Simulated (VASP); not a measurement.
HoNi5, 6 atoms in the cell. Symmetry: P6/mmm, No. 191, hexagonal system. The conventional cell has a = 4.867 Å, b = 4.867 Å, c = 3.966 Å, α = 90.00°, β = 90.00°, γ = 120.00°. Around Ho (site symmetry 6/mmm) lie 18 Ni at 2.81 to 3.14 Å. Ni (site symmetry mmm) is surrounded by 8 Ni at 2.43 Å. Ni (site symmetry -6m2) has 6 Ni at 2.43 Å as nearest neighbours. 

```yaml
Program: VASP 6.6.1
Task: single point
Functional: PBE
Potentials_or_basis: VASP PAW PBE potentials, release 64 (Ho, Ni)
Cutoff: 520 eV
k_mesh: 6 × 6 × 7
Occupations: fermi-dirac, width 0.05 eV
Spin: collinear spin, ferromagnetic start
Starting_moments: "[4.0, 1.0, 1.0, 1.0, 1.0, 1.0] μB"
Further_INCAR_settings: ALGO = Normal; EDIFF = 1e-07; NBANDS = 48
```

Potentials or basis: VASP PAW PBE potentials, release 64 (Ho, Ni).

Run with:

```console
$ cat potpaw_PBE.64/Ho/POTCAR potpaw_PBE.64/Ni/POTCAR > POTCAR
$ mpirun -np 1 vasp_std > vasp.out
```

Hardware: 1 thread of Intel(R) Xeon(R) Platinum 8175M CPU @ 2.50GHz (Skylake/Cascade Lake), on a shared host.

Estimate the wall time of this run.

Run time: 20 min on 1 thread of Intel(R) Xeon(R) Platinum 8175M CPU @ 2.50GHz (Skylake/Cascade Lake), on a shared host, peak memory 0.34 GiB. Counts: scf iterations 39, k points 28.
